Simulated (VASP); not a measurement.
# Cu3Pd (Pm-3m) in VASP: notebook

The runs below take Cu3Pd through density of states, electric field gradients, with PBE.

Program: VASP 6.6.1. These are calculated values, not measurements. Logs are shortened: lines on timing, memory, paths and dates and some standing lists are left out, and cuts for length are marked.

**1. The structure**

Symmetry: Pm-3m, No. 221, cubic system. Conventional cell: a = 3.722 Å, b = 3.722 Å, c = 3.722 Å, α = 90.00°, β = 90.00°, γ = 90.00°. Around Cu (site symmetry 4/mmm) lie 8 Cu at 2.63 Å and 4 Pd at 2.63 Å. Pd (site symmetry m-3m) is surrounded by 12 Cu at 2.63 Å.

**2. Density of states, PBE**

POSCAR

```
Cu3Pd
1.0
    3.7220000000      0.0000000000      0.0000000000
    0.0000000000      3.7220000000      0.0000000000
    0.0000000000      0.0000000000      3.7220000000
Cu Pd
3 1
Direct
    0.0000000000      0.5000000000      0.5000000000
    0.5000000000      0.0000000000      0.5000000000
    0.5000000000      0.5000000000      0.0000000000
    0.0000000000      0.0000000000      0.0000000000
```

INCAR.step1

```
SYSTEM = Cu3Pd
PREC = Accurate ; ENCUT = 520
EDIFF = 1E-6 ; ISMEAR = -1
SIGMA = 0.05 ; LREAL = .FALSE.
LASPH = .TRUE. ; NELM = 80
ALGO = Fast ; ISIF = 2
LWAVE = .FALSE. ; LCHARG = .TRUE.
LMAXMIX = 4 ; GGA = PE
NBANDS = 30
```

KPOINTS.step1

```
Automatic mesh
0
G
  9 9 9
  0 0 0
```

INCAR.step2

```
SYSTEM = Cu3Pd
PREC = Accurate ; ENCUT = 520
EDIFF = 1E-6 ; ISMEAR = -5
SIGMA = 0.05 ; LREAL = .FALSE.
LASPH = .TRUE. ; NELM = 80
ALGO = Fast ; ISIF = 2
LWAVE = .FALSE. ; LCHARG = .FALSE.
LMAXMIX = 4 ; GGA = PE
LORBIT = 11 ; NBANDS = 30
NEDOS = 2001 ; ICHARG = 11
```

KPOINTS.step2

```
Automatic mesh
0
G
  14 14 14
  0 0 0
```

Potentials or basis: VASP PAW PBE potentials, release 64 (Cu, Pd).

Command:

```
$ cat potpaw_PBE.64/Cu/POTCAR potpaw_PBE.64/Pd/POTCAR > POTCAR
$ cp INCAR.step1 INCAR
$ cp KPOINTS.step1 KPOINTS
$ mpirun -np 1 vasp_std > vasp.out
$ cp INCAR.step2 INCAR
$ cp KPOINTS.step2 KPOINTS
$ mpirun -np 1 vasp_std > vasp.out
```

OUTCAR:

```text
SYSTEM = Cu3Pd
   PREC = Accurate
   ENCUT = 520
   EDIFF = 1E-6
   ISMEAR = -5
   LREAL = .FALSE.
   LASPH = .TRUE.
   NELM = 80
   ISIF = 2
   GGA = PE
   LORBIT = 11
   ICHARG = 11

 ion  position               nearest neighbor table
   1  0.000  0.500  0.500-   2 2.63   3 2.63   4 2.63   3 2.63   4 2.63   2 2.63   4 2.63   4 2.63
                             2 2.63   3 2.63   3 2.63   2 2.63
   2  0.500  0.000  0.500-   1 2.63   3 2.63   4 2.63   3 2.63   4 2.63   1 2.63   3 2.63   3 2.63
                             1 2.63   4 2.63   4 2.63   1 2.63
   3  0.500  0.500  0.000-   1 2.63   2 2.63   4 2.63   1 2.63   2 2.63   2 2.63   4 2.63   2 2.63
                             1 2.63   4 2.63   1 2.63   4 2.63
   4  0.000  0.000  0.000-   1 2.63   2 2.63   3 2.63   1 2.63   2 2.63   1 2.63   3 2.63   1 2.63
                             2 2.63   3 2.63   2 2.63   3 2.63

  LATTYP: Found a simple cubic cell.
 ALAT       =     3.7220000000

  Lattice vectors:

 A1 = (   3.7220000000,   0.0000000000,   0.0000000000)
 A2 = (   0.0000000000,   3.7220000000,   0.0000000000)
 A3 = (   0.0000000000,   0.0000000000,   3.7220000000)

Analysis of symmetry for initial positions (statically):
=====================================================================
 Subroutine PRICEL returns:
 Original cell was already a primitive cell.

 Routine SETGRP: Setting up the symmetry group for a
 simple cubic supercell.

 Subroutine GETGRP returns: Found 48 space group operations
 (whereof 48 operations were pure point group operations)
 out of a pool of 48 trial point group operations.

The static configuration has the point symmetry O_h .

Analysis of symmetry for dynamics (positions and initial velocities):
=====================================================================
 Subroutine PRICEL returns:
 Original cell was already a primitive cell.

 Routine SETGRP: Setting up the symmetry group for a
 simple cubic supercell.

 Subroutine GETGRP returns: Found 48 space group operations
 (whereof 48 operations were pure point group operations)
 out of a pool of 48 trial point group operations.

The dynamic configuration has the point symmetry O_h .

 Subroutine INISYM returns: Found 48 space group operations
 (whereof 48 operations are pure point group operations),
 and found     1 'primitive' translations

----------------------------------------------------------------------------------------

                                     Primitive cell

  volume of cell :      51.5619

  direct lattice vectors                    reciprocal lattice vectors
     3.722000000  0.000000000  0.000000000     0.268672757  0.000000000  0.000000000
     0.000000000  3.722000000  0.000000000     0.000000000  0.268672757  0.000000000
     0.000000000  0.000000000  3.722000000     0.000000000  0.000000000  0.268672757

  length of vectors
     3.722000000  3.722000000  3.722000000     0.268672757  0.268672757  0.268672757

  position of ions in fractional coordinates (direct lattice)
     0.000000000  0.500000000  0.500000000
     0.500000000  0.000000000  0.500000000
     0.500000000  0.500000000  0.000000000
     0.000000000  0.000000000  0.000000000

  ion indices of the primitive-cell ions
   primitive index   ion index
                 1           1
                 2           2
                 3           3
                 4           4

----------------------------------------------------------------------------------------

 KPOINTS: Automatic mesh

Automatic generation of k-mesh.
 Grid dimensions read from file:
 generate k-points for:   14   14   14

 Generating k-lattice:

  Cartesian coordinates                     Fractional coordinates (reciprocal lattice)
     0.019190911  0.000000000  0.000000000     0.071428571  0.000000000  0.000000000
     0.000000000  0.019190911  0.000000000     0.000000000  0.071428571  0.000000000
     0.000000000  0.000000000  0.019190911     0.000000000  0.000000000  0.071428571

  Length of vectors
     0.019190911  0.019190911  0.019190911

  Shift w.r.t. Gamma in fractional coordinates (k-lattice)
     0.000000000  0.000000000  0.000000000

 TETIRR: Found   1360 inequivalent tetrahedra from    16464

 Subroutine IBZKPT returns following result:
 ===========================================

 Found    120 irreducible k-points:

 Following reciprocal coordinates:
            Coordinates               Weight
  0.000000  0.000000  0.000000      1.000000
  0.071429  0.000000  0.000000      6.000000
  0.142857  0.000000  0.000000      6.000000
  0.214286  0.000000  0.000000      6.000000
  0.285714  0.000000  0.000000      6.000000
  0.357143  0.000000  0.000000      6.000000
[... 16 lines left out ...]
  0.285714  0.214286  0.000000     24.000000
  0.357143  0.214286  0.000000     24.000000
 [... further k-points ...]
   k-points           NKPTS =    120   k-points in BZ     NKDIM =    120   number of bands    NBANDS=     30
   number of dos      NEDOS =   2001   number of ions     NIONS =      4
   total plane-waves  NPLWV =  21952
   dimension x,y,z NGX =    28 NGY =   28 NGZ =   28
   dimension x,y,z NGXF=    56 NGYF=   56 NGZF=   56
   ions per type =               3   1
   NGX,Y,Z   is equivalent  to a cutoff of  12.51, 12.51, 12.51 a.u.
   NGXF,Y,Z  is equivalent  to a cutoff of  25.01, 25.01, 25.01 a.u.
 SYSTEM =  Cu3Pd
   PREC   = accura    normal or accurate (medium, high low for compatibility)
   ISTART =      0    job   : 0-new  1-cont  2-samecut
   ICHARG =     11    charge: 1-file 2-atom 10-const
   ISPIN  =      1    spin polarized calculation?
   LNONCOLLINEAR =      F non collinear calculations
   LSORBIT =      F    spin-orbit coupling
   LASPH  =      T    aspherical Exc in radial PAW
   ENCUT  =  520.0 eV  38.22 Ry    6.18 a.u.   6.92  6.92  6.92*2*pi/ulx,y,z
   NELM   =     80;   NELMIN=  2; NELMDL=  0     # of ELM steps
   EDIFF  = 0.1E-05   stopping-criterion for ELM
   LREAL  =      F    real-space projection
   EDIFFG = 0.1E-04   stopping-criterion for IOM
   NSW    =      0    number of steps for IOM
   IBRION =     -1    ionic relax: 0-MD 1-quasi-New 2-CG
   NFREE  =      0    steps in history (QN), initial steepest desc. (CG)
   ISIF   =      2    stress and relaxation
   ISYM   =      2    0-nonsym 1-usesym 2-fastsym
   POTIM  = 0.5000    time-step for ionic-motion
   TEBEG  =    0.0;   TEEND  =   0.0 temperature during run
   PSTRESS=    0.0 pullay stress
   NELECT =      43.0000    total number of electrons
   NUPDOWN=      -1.0000    fix difference up-down
   EMIN   =  10.00;   EMAX   =-10.00  energy-range for DOS
   EFERMI =   0.00;   METHOD = LEGACY
   ISMEAR =    -5;   SIGMA  =   0.05  broadening in eV -4-tet -1-fermi 0-gaus
   EFERMI_NEDOS =   21; number of points for ismear=-14 and -15
   IALGO  =     68    algorithm
   IMIX   =      4    mixing-type and parameters
     AMIX     =   0.40;   BMIX     =  1.00
     AMIX_MAG =   1.60;   BMIX_MAG =  1.00
  volume/ion in A,a.u.               =      12.89        86.99
  Fermi-wavevector in a.u.,A,eV,Ry     =   1.540948  2.911969 32.307311  2.374520
  Thomas-Fermi vector in A             =   2.646963
   LORBIT       =     11    0 simple, 1 ext, 2 COOP (PROOUT), +10 PAW based schemes
   GGA     = PE    functional components
   LHFCALC =     F    Hartree Fock is set to
   AEXX    =    0.0000 exact exchange contribution
   IVDW    =     0    specifies the selected vdW correction
   LEPSILON=     F    determine dielectric tensor
   LRPA    =     F    only Hartree local field effects (RPA)
 non-spin polarized calculation
 RMM-DIIS sequential band-by-band and
 Fermi weights with tetrahedron method with Bloechl corrections
  energy-cutoff  :      520.00
  volume of cell :       51.56
 maximum number of plane-waves:      1412
 NGX is ok and might be reduce to    28

 number of electron      43.0000078 magnetization

 Free energy of the ion-electron system (eV)
  ---------------------------------------------------
  ext. energy  EPLUGINS =         0.00000000
  ---------------------------------------------------
  free energy    TOTEN  =       -16.80927743 eV

  energy without entropy =      -16.80927743  energy(sigma->0) =      -16.80927743

 E-fermi :   7.7129     XC(G=0): -12.6845

 val. band max:        7.7598626430   @ k =   0.5000   0.5000   0.1429
 cond. band min:       7.6810346801   @ k =   0.5000   0.5000   0.5000
 fundamental gap:     -0.0788279629
 Fermi energy:         7.7128842198

 k-point     1 :       0.0000    0.0000    0.0000
  band No.  band energies     occupation
      1      -0.6590      2.00000
      2       2.8021      2.00000
      3       2.8021      2.00000
      4       3.5087      2.00000
      5       3.5087      2.00000
      6       3.5087      2.00000
[... 22 lines left out ...]
     29      19.7390      0.00000
     30      19.7391      0.00000

 k-point     2 :       0.0714    0.0000    0.0000
  band No.  band energies     occupation
      1      -0.5982      2.00000
      2       2.8269      2.00000
      3       2.8309      2.00000
      4       3.5260      2.00000
      5       3.5290      2.00000
      6       3.5290      2.00000
[... 22 lines left out ...]
     29      19.6825      0.00000
     30      19.6827      0.00000

 k-point     3 :       0.1429    0.0000    0.0000
  band No.  band energies     occupation
      1      -0.4170      2.00000
      2       2.8914      2.00000
      3       2.9144      2.00000
      4       3.5768      2.00000
      5       3.5898      2.00000
      6       3.5898      2.00000
[... 682 lines left out ...]
     29      19.3802      0.00000
     30      19.9877      0.00000

 k-point    24 :       0.3571    0.2143    0.0000
  band No.  band energies     occupation
      1       1.2454      2.00000
      2       3.1367      2.00000
      3       3.5696      2.00000
      4       3.9701      2.00000
      5       4.0170      2.00000
      6       4.1416      2.00000
[... 22 lines left out ...]
     29      19.6828      0.00000
     30      20.5749      0.00000

 [... further k-points ...]
[... 5 lines left out ...]
  --------------------------------------------------------------------------------------
  -------------------------------------------------------------------------------------
  Total        0.0916125      0.0916125      0.0916125      0.0000000     -0.0000000     -0.0000000
  in kB        2.8466643      2.8466643      2.8466643      0.0000000     -0.0000000     -0.0000000
  external PRESSURE =       2.8466643 kB  Pullay stress =       0.0000000 kB

 VOLUME and BASIS-vectors are now :
 -----------------------------------------------------------------------------
  energy-cutoff  :      520.00
  volume of cell :       51.56
      direct lattice vectors                 reciprocal lattice vectors
     3.722000000  0.000000000  0.000000000     0.268672757  0.000000000  0.000000000
     0.000000000  3.722000000  0.000000000     0.000000000  0.268672757  0.000000000
     0.000000000  0.000000000  3.722000000     0.000000000  0.000000000  0.268672757

 POSITION                                       TOTAL-FORCE (eV/Angst)
 -----------------------------------------------------------------------------------
      0.00000      1.86100      1.86100         0.000000      0.000000      0.000000
      1.86100      0.00000      1.86100         0.000000      0.000000      0.000000
      1.86100      1.86100      0.00000         0.000000      0.000000      0.000000
      0.00000      0.00000      0.00000         0.000000      0.000000      0.000000
 -----------------------------------------------------------------------------------
    total drift:                                0.000000      0.000000      0.000000

  FREE ENERGIE OF THE ION-ELECTRON SYSTEM (eV)
  ---------------------------------------------------
  free  energy   TOTEN  =       -16.8092774319 eV

  energy  without entropy=      -16.8092774319  energy(sigma->0) =      -16.80927743

 total charge

# of ion       s       p       d       tot
------------------------------------------
    1        0.428   0.338   9.186   9.953
    2        0.428   0.338   9.186   9.953
    3        0.428   0.338   9.186   9.953
    4        0.499   0.490   8.554   9.543
--------------------------------------------------
tot          1.784   1.505  36.113  39.402
```

Wall time 75 s (1 thread of Intel Xeon 6975P-C (Granite Rapids), shared host); peak memory 0.26 GiB.

Results:

- Valence electrons inside the program's atomic spheres: Cu 9.95; Pd 9.54

States per cell in windows of 1 eV (zero at the Fermi level; states under -8 eV left out):
```csv
from (eV),total,Cu3_d,Cu1_d,Cu2_d,Pd4_d,Pd4_p,Cu1_p
-8.0,0.31,0.00,0.00,0.00,0.00,0.01,0.00
-7.0,0.53,0.00,0.00,0.00,0.02,0.02,0.01
-6.0,1.27,0.04,0.04,0.04,0.21,0.05,0.03
-5.0,4.12,0.46,0.46,0.46,1.38,0.06,0.05
-4.0,7.46,1.36,1.36,1.36,2.07,0.08,0.08
-3.0,13.08,3.43,3.43,3.43,1.40,0.15,0.09
-2.0,12.12,3.12,3.12,3.12,2.21,0.05,0.04
-1.0,3.83,0.72,0.72,0.72,1.21,0.07,0.03
0.0,0.96,0.11,0.11,0.11,0.17,0.08,0.04
1.0,1.15,0.08,0.08,0.08,0.24,0.08,0.07
2.0,1.07,0.07,0.07,0.07,0.16,0.10,0.08
3.0,0.89,0.05,0.05,0.05,0.11,0.10,0.07
4.0,0.72,0.04,0.04,0.04,0.09,0.08,0.06
5.0,1.13,0.06,0.06,0.06,0.15,0.06,0.05
6.0,1.19,0.06,0.06,0.06,0.12,0.09,0.08
7.0,1.07,0.05,0.05,0.05,0.09,0.10,0.07
```

Caveat: tetrahedron occupations give inexact forces and stress in metals.

[end of part 1 of 2]
